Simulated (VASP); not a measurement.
# CuPt (R-3m) in VASP: a series of runs

Runs on CuPt. Level: r2SCAN. Tasks: single point.

All numbers are computed with VASP 6.6.1; they aren't measurements. Logs are shortened: lines on timing, memory, paths and dates and some standing lists are left out, and cuts for length are marked.

## Step 1: The cell of the first run

Symmetry: R-3m, No. 166, trigonal system. Conventional cell: a = 2.667 Å, b = 2.667 Å, c = 12.466 Å, α = 90.00°, β = 90.00°, γ = 120.00°. Within 3.4 Å of Cu (site symmetry -3m) lie 6 Pt at 2.59 Å and 6 Cu at 2.67 Å. Within 3.4 Å of Pt (site symmetry -3m) lie 6 Cu at 2.59 Å and 6 Pt at 2.67 Å.

## Step 2: Single point, r2SCAN (12.80 Å³/atom)

POSCAR reads:

```
CuPt
1.0
    1.3335738871      0.7699392427      4.1554971020
   -1.3335738871      0.7699392427      4.1554971020
    0.0000000000     -1.5398784854      4.1554971020
Cu Pt
1 1
Direct
    0.0000000000      0.0000000000      0.0000000000
    0.5000000000      0.5000000000      0.5000000000
```

INCAR.step1 reads:

```
PREC     = Accurate       # precision mode
ENCUT    = 520            # plane-wave cutoff, eV
ISMEAR   = 0              # smearing method
SIGMA    = 0.1            # smearing width, eV
LREAL    = F              # projectors in reciprocal space
LASPH    = T              # aspherical terms in the spheres
NELM     = 80             # most SCF steps
NBANDS   = 18             # bands
GGA      = PE             # functional
ALGO     = Normal         # electronic algorithm
EDIFF    = 1E-4           # SCF threshold, eV
LWAVE    = T              # write WAVECAR
LCHARG   = F              # write CHGCAR
```

INCAR.step2 reads:

```
PREC     = Accurate       # precision mode
ENCUT    = 520            # plane-wave cutoff, eV
EDIFF    = 1E-6           # SCF threshold, eV
ISMEAR   = 0              # smearing method
SIGMA    = 0.1            # smearing width, eV
LREAL    = F              # projectors in reciprocal space
LASPH    = T              # aspherical terms in the spheres
NELM     = 80             # most SCF steps
ALGO     = Normal         # electronic algorithm
ISIF     = 2              # what is computed and relaxed
LWAVE    = F              # write WAVECAR
LCHARG   = F              # write CHGCAR
METAGGA  = R2SCAN         # meta-GGA
LMIXTAU  = T            
NBANDS   = 18             # bands
ISTART   = 1
```

KPOINTS reads:

```
regular mesh
0
Gamma
  18 18 18
```

Potentials or basis: VASP PAW PBE potentials, release 64 (Cu, Pt).

Started as:

```console
cat potpaw_PBE.64/Cu/POTCAR potpaw_PBE.64/Pt/POTCAR > POTCAR
cp INCAR.step1 INCAR
mpirun -np 1 vasp_std > vasp.out
cp INCAR.step2 INCAR
mpirun -np 1 vasp_std > vasp.out
```

OUTCAR:

```text
PREC = Accurate
   ENCUT = 520
   EDIFF = 1E-6
   ISMEAR = 0
   LREAL = F
   LASPH = T
   NELM = 80
   ISIF = 2
   METAGGA = R2SCAN
   ISTART = 1

 ion  position               nearest neighbor table
   1  0.000  0.000  0.000-   2 2.59   2 2.59   2 2.59   2 2.59   2 2.59   2 2.59
   2  0.500  0.500  0.500-   1 2.59   1 2.59   1 2.59   1 2.59   1 2.59   1 2.59

  LATTYP: Found a trigonal (rhomboedric) cell.
 ALAT       =     4.4316342262
 COS(alpha) =     0.8188925374

  Lattice vectors:

 A1 = (   1.3335738871,   0.7699392427,   4.1554971020)
 A2 = (  -1.3335738871,   0.7699392427,   4.1554971020)
 A3 = (   0.0000000000,  -1.5398784854,   4.1554971020)

Analysis of symmetry for initial positions (statically):
=====================================================================
 Subroutine PRICEL returns:
 Original cell was already a primitive cell.

 Routine SETGRP: Setting up the symmetry group for a
 trigonal (rhombohedral) supercell.

 Subroutine GETGRP returns: Found 12 space group operations
 (whereof 12 operations were pure point group operations)
 out of a pool of 12 trial point group operations.

The static configuration has the point symmetry D_3d.

Analysis of symmetry for dynamics (positions and initial velocities):
=====================================================================
 Subroutine PRICEL returns:
 Original cell was already a primitive cell.

 Routine SETGRP: Setting up the symmetry group for a
 trigonal (rhombohedral) supercell.

 Subroutine GETGRP returns: Found 12 space group operations
 (whereof 12 operations were pure point group operations)
 out of a pool of 12 trial point group operations.

The dynamic configuration has the point symmetry D_3d.

 Subroutine INISYM returns: Found 12 space group operations
 (whereof 12 operations are pure point group operations),
 and found     1 'primitive' translations

----------------------------------------------------------------------------------------

                                     Primitive cell

  volume of cell :      25.6005

  direct lattice vectors                    reciprocal lattice vectors
     1.333573887  0.769939243  4.155497102     0.374932356  0.216467297  0.080215032
    -1.333573887  0.769939243  4.155497102    -0.374932356  0.216467297  0.080215032
     0.000000000 -1.539878485  4.155497102     0.000000000 -0.432934594  0.080215032

  length of vectors
     4.431634226  4.431634226  4.431634226     0.440303093  0.440303093  0.440303093

  position of ions in fractional coordinates (direct lattice)
     0.000000000  0.000000000  0.000000000
     0.500000000  0.500000000  0.500000000

  ion indices of the primitive-cell ions
   primitive index   ion index
                 1           1
                 2           2

----------------------------------------------------------------------------------------

 KPOINTS: regular mesh

Automatic generation of k-mesh.
 Grid dimensions read from file:
 generate k-points for:   18   18   18

 Generating k-lattice:

  Cartesian coordinates                     Fractional coordinates (reciprocal lattice)
     0.020829575  0.012025961  0.004456391     0.055555556 -0.000000000 -0.000000000
    -0.020829575  0.012025961  0.004456391    -0.000000000  0.055555556 -0.000000000
     0.000000000 -0.024051922  0.004456391    -0.000000000 -0.000000000  0.055555556

  Length of vectors
     0.024461283  0.024461283  0.024461283

  Shift w.r.t. Gamma in fractional coordinates (k-lattice)
     0.000000000  0.000000000  0.000000000

 Subroutine IBZKPT returns following result:
 ===========================================

 Found    580 irreducible k-points:

 Following reciprocal coordinates:
            Coordinates               Weight
  0.000000  0.000000  0.000000      1.000000
  0.055556 -0.000000  0.000000      6.000000
  0.111111 -0.000000  0.000000      6.000000
  0.166667 -0.000000  0.000000      6.000000
  0.222222 -0.000000  0.000000      6.000000
  0.277778 -0.000000  0.000000      6.000000
[... 16 lines left out ...]
 -0.277778  0.055556 -0.000000     12.000000
 -0.222222  0.055556 -0.000000     12.000000
 [... further k-points ...]
   k-points           NKPTS =    580   k-points in BZ     NKDIM =    580   number of bands    NBANDS=     18
   number of dos      NEDOS =    301   number of ions     NIONS =      2
   total plane-waves  NPLWV =  46656
   dimension x,y,z NGX =    36 NGY =   36 NGZ =   36
   dimension x,y,z NGXF=    72 NGYF=   72 NGZF=   72
   ions per type =               1   1
   NGX,Y,Z   is equivalent  to a cutoff of  13.50, 13.50, 13.50 a.u.
   NGXF,Y,Z  is equivalent  to a cutoff of  27.01, 27.01, 27.01 a.u.
 SYSTEM =  unknown system
   PREC   = accura    normal or accurate (medium, high low for compatibility)
   ISTART =      1    job   : 0-new  1-cont  2-samecut
   ICHARG =      0    charge: 1-file 2-atom 10-const
   ISPIN  =      1    spin polarized calculation?
   LNONCOLLINEAR =      F non collinear calculations
   LSORBIT =      F    spin-orbit coupling
   LASPH  =      T    aspherical Exc in radial PAW
   ENCUT  =  520.0 eV  38.22 Ry    6.18 a.u.   8.24  8.24  8.24*2*pi/ulx,y,z
   NELM   =     80;   NELMIN=  2; NELMDL=  0     # of ELM steps
   EDIFF  = 0.1E-05   stopping-criterion for ELM
   LREAL  =      F    real-space projection
   EDIFFG = 0.1E-04   stopping-criterion for IOM
   NSW    =      0    number of steps for IOM
   IBRION =     -1    ionic relax: 0-MD 1-quasi-New 2-CG
   NFREE  =      0    steps in history (QN), initial steepest desc. (CG)
   ISIF   =      2    stress and relaxation
   ISYM   =      2    0-nonsym 1-usesym 2-fastsym
   POTIM  = 0.5000    time-step for ionic-motion
   TEBEG  =    0.0;   TEEND  =   0.0 temperature during run
   PSTRESS=    0.0 pullay stress
   NELECT =      21.0000    total number of electrons
   NUPDOWN=      -1.0000    fix difference up-down
   EMIN   =  10.00;   EMAX   =-10.00  energy-range for DOS
   EFERMI =   0.00;   METHOD = LEGACY
   ISMEAR =     0;   SIGMA  =   0.10  broadening in eV -4-tet -1-fermi 0-gaus
   EFERMI_NEDOS =   21; number of points for ismear=-14 and -15
   IALGO  =     38    algorithm
   IMIX   =      4    mixing-type and parameters
     AMIX     =   0.40;   BMIX     =  1.00
     AMIX_MAG =   1.60;   BMIX_MAG =  1.00
  volume/ion in A,a.u.               =      12.80        86.38
  Fermi-wavevector in a.u.,A,eV,Ry     =   1.532494  2.895993 31.953781  2.348537
  Thomas-Fermi vector in A             =   2.639692
   LORBIT       =      0    0 simple, 1 ext, 2 COOP (PROOUT), +10 PAW based schemes
   METAGGA = R2SCAN    functional components
   LHFCALC =     F    Hartree Fock is set to
   AEXX    =    0.0000 exact exchange contribution
   IVDW    =     0    specifies the selected vdW correction
   LEPSILON=     F    determine dielectric tensor
   LRPA    =     F    only Hartree local field effects (RPA)
 non-spin polarized calculation
 Gauss-broadening in eV      SIGMA  =   0.10
  energy-cutoff  :      520.00
  volume of cell :       25.60
 maximum number of plane-waves:       706
 NGX is ok and might be reduce to    36
   NGX = 17   NGY = 17   NGZ = 17

 number of electron      21.0000004 magnetization

 Free energy of the ion-electron system (eV)
  ---------------------------------------------------
  ext. energy  EPLUGINS =         0.00000000
  ---------------------------------------------------
  free energy    TOTEN  =       -62.61812888 eV

  energy without entropy =      -62.61174336  energy(sigma->0) =      -62.61493612

 E-fermi :  10.1408     XC(G=0): -14.5166

 val. band max:       10.1342823314   @ k =  -0.1667   0.2222   0.1667
 cond. band min:      10.1416230055   @ k =   0.5000   0.2222   0.1111
 fundamental gap:      0.0073406740
 Fermi energy:        10.1408243332

 k-point     1 :       0.0000    0.0000    0.0000
  band No.  band energies     occupation
      1      -0.4518      2.00000
      2       3.1657      2.00000
      3       5.9490      2.00000
      4       5.9490      2.00000
      5       6.9707      2.00000
      6       6.9707      2.00000
[... 10 lines left out ...]
     17      30.2763      0.00000
     18      34.5210      0.00000

 k-point     2 :       0.0556   -0.0000    0.0000
  band No.  band energies     occupation
      1      -0.3265      2.00000
      2       3.2525      2.00000
      3       5.8781      2.00000
      4       6.0379      2.00000
      5       6.9092      2.00000
      6       6.9938      2.00000
[... 10 lines left out ...]
     17      30.1228      0.00000
     18      33.6593      0.00000

 k-point     3 :       0.1111   -0.0000    0.0000
  band No.  band energies     occupation
      1       0.0397      2.00000
      2       3.5014      2.00000
      3       5.6889      2.00000
      4       6.2923      2.00000
      5       6.7036      2.00000
      6       7.0627      2.00000
[... 10 lines left out ...]
     17      29.7086      0.00000
     18      32.1314      0.00000

 k-point     4 :       0.1667   -0.0000    0.0000
  band No.  band energies     occupation
      1       0.6152      2.00000
      2       3.8610      2.00000
      3       5.4649      2.00000
      4       6.3188      2.00000
      5       6.6649      2.00000
      6       7.1843      2.00000
[... 375 lines left out ...]
      4       6.3610      2.00000
      5       6.7833      2.00000
      6       6.9420      2.00000
[... 10 lines left out ...]
     17      27.6749      0.00000
     18      29.1365      0.00000

 k-point    23 :      -0.2778    0.0556   -0.0000
  band No.  band energies     occupation
      1       2.4636      2.00000
      2       4.3018      2.00000
      3       5.0581      2.00000
      4       5.9401      2.00000
      5       6.9139      2.00000
      6       7.0219      2.00000
[... 10 lines left out ...]
     17      28.5079      0.00000
     18      29.9967      0.00000

 k-point    24 :      -0.2222    0.0556   -0.0000
  band No.  band energies     occupation
      1       1.7689      2.00000
      2       4.2934      2.00000
      3       5.3674      2.00000
      4       5.5855      2.00000
      5       7.0319      2.00000
      6       7.0836      2.00000
[... 10 lines left out ...]
     17      29.2020      0.00000
     18      30.5186      0.00000

 [... further k-points ...]

------------------------ aborting loop because EDIFF is reached ----------------------------------------

  FORCE on cell =-STRESS in cart. coord.  units (eV):
  Direction    XX          YY          ZZ          XY          YZ          ZX
  --------------------------------------------------------------------------------------
  -------------------------------------------------------------------------------------
  Total        2.6715062      2.6715062      2.6908014     -0.0000000     -0.0000000      0.0000000
  in kB      167.1933513    167.1933513    168.4009168     -0.0000000     -0.0000000      0.0000000
  external PRESSURE =     167.5958731 kB  Pullay stress =       0.0000000 kB

 VOLUME and BASIS-vectors are now :
 -----------------------------------------------------------------------------
  energy-cutoff  :      520.00
  volume of cell :       25.60
      direct lattice vectors                 reciprocal lattice vectors
     1.333573887  0.769939243  4.155497102     0.374932356  0.216467297  0.080215032
    -1.333573887  0.769939243  4.155497102    -0.374932356  0.216467297  0.080215032
     0.000000000 -1.539878485  4.155497102     0.000000000 -0.432934594  0.080215032

 POSITION                                       TOTAL-FORCE (eV/Angst)
 -----------------------------------------------------------------------------------
      0.00000      0.00000      0.00000         0.000000      0.000000      0.000000
      0.00000      0.00000      6.23325        -0.000000     -0.000000     -0.000000
 -----------------------------------------------------------------------------------
    total drift:                                0.000000      0.000000      0.000000

  FREE ENERGIE OF THE ION-ELECTRON SYSTEM (eV)
  ---------------------------------------------------
  free  energy   TOTEN  =       -62.6181288847 eV

  energy  without entropy=      -62.6117433565  energy(sigma->0) =      -62.61493612
```

Wall time 50 min (1 thread of Intel Xeon 8259CL, shared host); peak memory 0.45 GiB.

What came out:

```
Free energy            : -62.6181 eV
Pressure               : 16.8 GPa
Band gap on the k mesh : zero (an odd number of electrons rules out a gap without spin polarisation)
```

Caveat: the cell stands under pressure; the PAW data sets were made with another functional, which shifts forces and pressure a little; spin-orbit coupling is left out, which moves the levels of the heavy elements.

## Step 3: Single point, r2SCAN (13.21 Å³/atom)

This run uses another cell than the first one, of 13.21 Å³/atom.

POSCAR reads:

```
CuPt
1.0
    1.3465779345      0.7774471330      4.2056976028
   -1.3465779345      0.7774471330      4.2056976028
    0.0000000000     -1.5548942659      4.2056976028
Cu Pt
1 1
Direct
    0.0000000000      0.0000000000      0.0000000000
    0.5000000000      0.5000000000      0.5000000000
```

INCAR.step1 reads:

```
PREC = Accurate
ENCUT = 520
ISMEAR = 0
SIGMA = 0.1
LREAL = F
LASPH = T
NELM = 100
NBANDS = 18
GGA = PE
ALGO = Normal
EDIFF = 1E-4
LWAVE = T
LCHARG = F
```

INCAR.step2 reads:

```
PREC = Accurate
ENCUT = 520
EDIFF = 1E-7
ISMEAR = 0
SIGMA = 0.1
LREAL = F
LASPH = T
NELM = 100
ALGO = Normal
ISIF = 2
LWAVE = F
LCHARG = T
METAGGA = R2SCAN
LMIXTAU = T
LELF = T
LVHAR = T
NBANDS = 18
ISTART = 1
```

KPOINTS is that of step 2.

Potentials or basis: VASP PAW PBE potentials, release 64 (Cu, Pt).

Started as:

```console
cat potpaw_PBE.64/Cu/POTCAR potpaw_PBE.64/Pt/POTCAR > POTCAR
cp INCAR.step1 INCAR
mpirun -np 1 vasp_std > vasp.out
cp INCAR.step2 INCAR
mpirun -np 1 vasp_std > vasp.out
```

Wall time 57 min (1 thread of Intel Xeon 8259CL, shared host); peak memory 0.46 GiB.

Results (log left out):

```yaml
Free_energy: -62.6809 eV
Pressure: 7.9 GPa
Band_gap_on_the_k_mesh: zero (an odd number of electrons rules out a gap without spin polarisation)
```

Levels at points of the mesh, in eV from the Fermi level:
```tsv
k point	band 7	band 8	band 9	band 10	band 11	band 12	band 13	band 14	band 15	band 16
(0.00, 0.00, 0.00)	-2.80	-1.92	-1.92	-0.42	-0.42	-0.09	6.42	16.21	19.43	19.88
(0.50, 0.00, 0.00)	-2.29	-2.14	-1.55	0.54	1.05	3.74	6.91	9.49	12.64	16.23
(0.50, 0.50, 0.00)	-1.21	-0.66	-0.56	-0.21	0.57	1.96	5.72	9.27	12.24	13.22
(0.50, 0.50, 0.50)	-2.61	-2.61	-2.06	-2.06	-1.20	-1.20	13.17	16.69	16.95	22.04
```

Caveat: the cell stands under pressure; the PAW data sets were made with another functional, which shifts forces and pressure a little; spin-orbit coupling is left out, which moves the levels of the heavy elements.

## Step 4: Single point, r2SCAN

This run uses another cell than the first one, of 13.62 Å³/atom.

POSCAR reads:

```
CuPt
1.0
    1.3597929178      0.7850768072      4.2519068960
   -1.3597929178      0.7850768072      4.2519068960
    0.0000000000     -1.5701536143      4.2519068960
Cu Pt
1 1
Direct
    0.0000000000      0.0000000000      0.0000000000
    0.5000000000      0.5000000000      0.5000000000
```

INCAR.step1 reads:

```
SYSTEM = CuPt
PREC     = Accurate       ! precision mode
ENCUT    = 520            ! plane-wave cutoff, eV
ISMEAR   = 0              ! smearing method
SIGMA    = 0.1            ! smearing width, eV
LREAL    = .False.        ! projectors in reciprocal space
LASPH    = .True.         ! aspherical terms in the spheres
NELM     = 80             ! most SCF steps
NBANDS   = 18             ! bands
GGA      = PE             ! functional
ALGO     = Normal         ! electronic algorithm
EDIFF    = 1E-4           ! SCF threshold, eV
LWAVE    = .True.         ! write WAVECAR
LCHARG   = .False.        ! write CHGCAR
```

INCAR.step2 reads:

```
SYSTEM = CuPt
PREC     = Accurate       ! precision mode
ENCUT    = 520            ! plane-wave cutoff, eV
EDIFF    = 1E-7           ! SCF threshold, eV
ISMEAR   = 0              ! smearing method
SIGMA    = 0.1            ! smearing width, eV
LREAL    = .False.        ! projectors in reciprocal space
LASPH    = .True.         ! aspherical terms in the spheres
NELM     = 80             ! most SCF steps
ALGO     = Normal         ! electronic algorithm
ISIF     = 2              ! what is computed and relaxed
LWAVE    = .False.        ! write WAVECAR
LCHARG   = .False.        ! write CHGCAR
METAGGA  = R2SCAN         ! meta-GGA
LMIXTAU  = .True.       
NBANDS   = 18             ! bands
ISTART   = 1
```

KPOINTS reads:

```
regular mesh
0
Gamma
  18 18 18
  0 0 0
```

Started as:

```console
cat potpaw_PBE.64/Cu/POTCAR potpaw_PBE.64/Pt/POTCAR > POTCAR
cp INCAR.step1 INCAR
mpirun -np 1 vasp_std > vasp.out
cp INCAR.step2 INCAR
mpirun -np 1 vasp_std > vasp.out
```

Run time: 57 min. Hardware: 1 thread of Intel Xeon 8259CL, shared host; peak memory 0.47 GiB.

It converged, with:

```
Free energy            : -62.7028 eV
Pressure               : 0.7 GPa
Band gap on the k mesh : zero (an odd number of electrons rules out a gap without spin polarisation)
```

Stress tensor (GPa, compression positive):
```
0.62 0.00 0.00
0.00 0.62 0.00
0.00 0.00 0.74
```

Levels at points of the mesh, in eV from the Fermi level:
```tsv
k point	band 7	band 8	band 9	band 10	band 11	band 12	band 13	band 14	band 15	band 16
(0.00, 0.00, 0.00)	-2.68	-1.84	-1.84	-0.42	-0.42	0.00	6.18	16.25	19.34	19.61
(0.50, 0.00, 0.00)	-2.19	-2.04	-1.49	0.50	1.04	3.63	6.80	9.24	12.48	16.00
(0.50, 0.50, 0.00)	-1.17	-0.55	-0.54	-0.21	0.53	2.00	5.51	8.98	12.11	13.07
(0.50, 0.50, 0.50)	-2.50	-2.50	-1.97	-1.97	-1.15	-1.15	12.99	16.55	16.71	21.75
```

Caveat: the PAW data sets were made with another functional, which shifts forces and pressure a little; spin-orbit coupling is left out, which moves the levels of the heavy elements.

## Step 5: Summary

| cell | gap on the mesh (eV) | pressure (GPa) |
| --- | --- | --- |
| a = 4.432 Å, angles 35.0°, 2 atoms | none | 16.8 |
| a = 4.484 Å, angles 35.0°, 2 atoms | none | 7.9 |
| a = 4.533 Å, angles 34.9°, 2 atoms | none | 0.7 |

Alike in all rows: task single point; level r2SCAN; potentials or basis VASP PAW PBE potentials, release 64 (Cu, Pt); no spin polarisation; k mesh 18 × 18 × 18; cutoff (eV) 520; smearing gaussian 0.1 eV.

Caveats: the PAW data sets were made with another functional, which shifts forces and pressure a little; spin-orbit coupling is left out, which moves the levels of the heavy elements; the cell stands under pressure (at least some runs).

Total energies depend on the potentials used, so only differences within one code and one set of settings carry meaning.
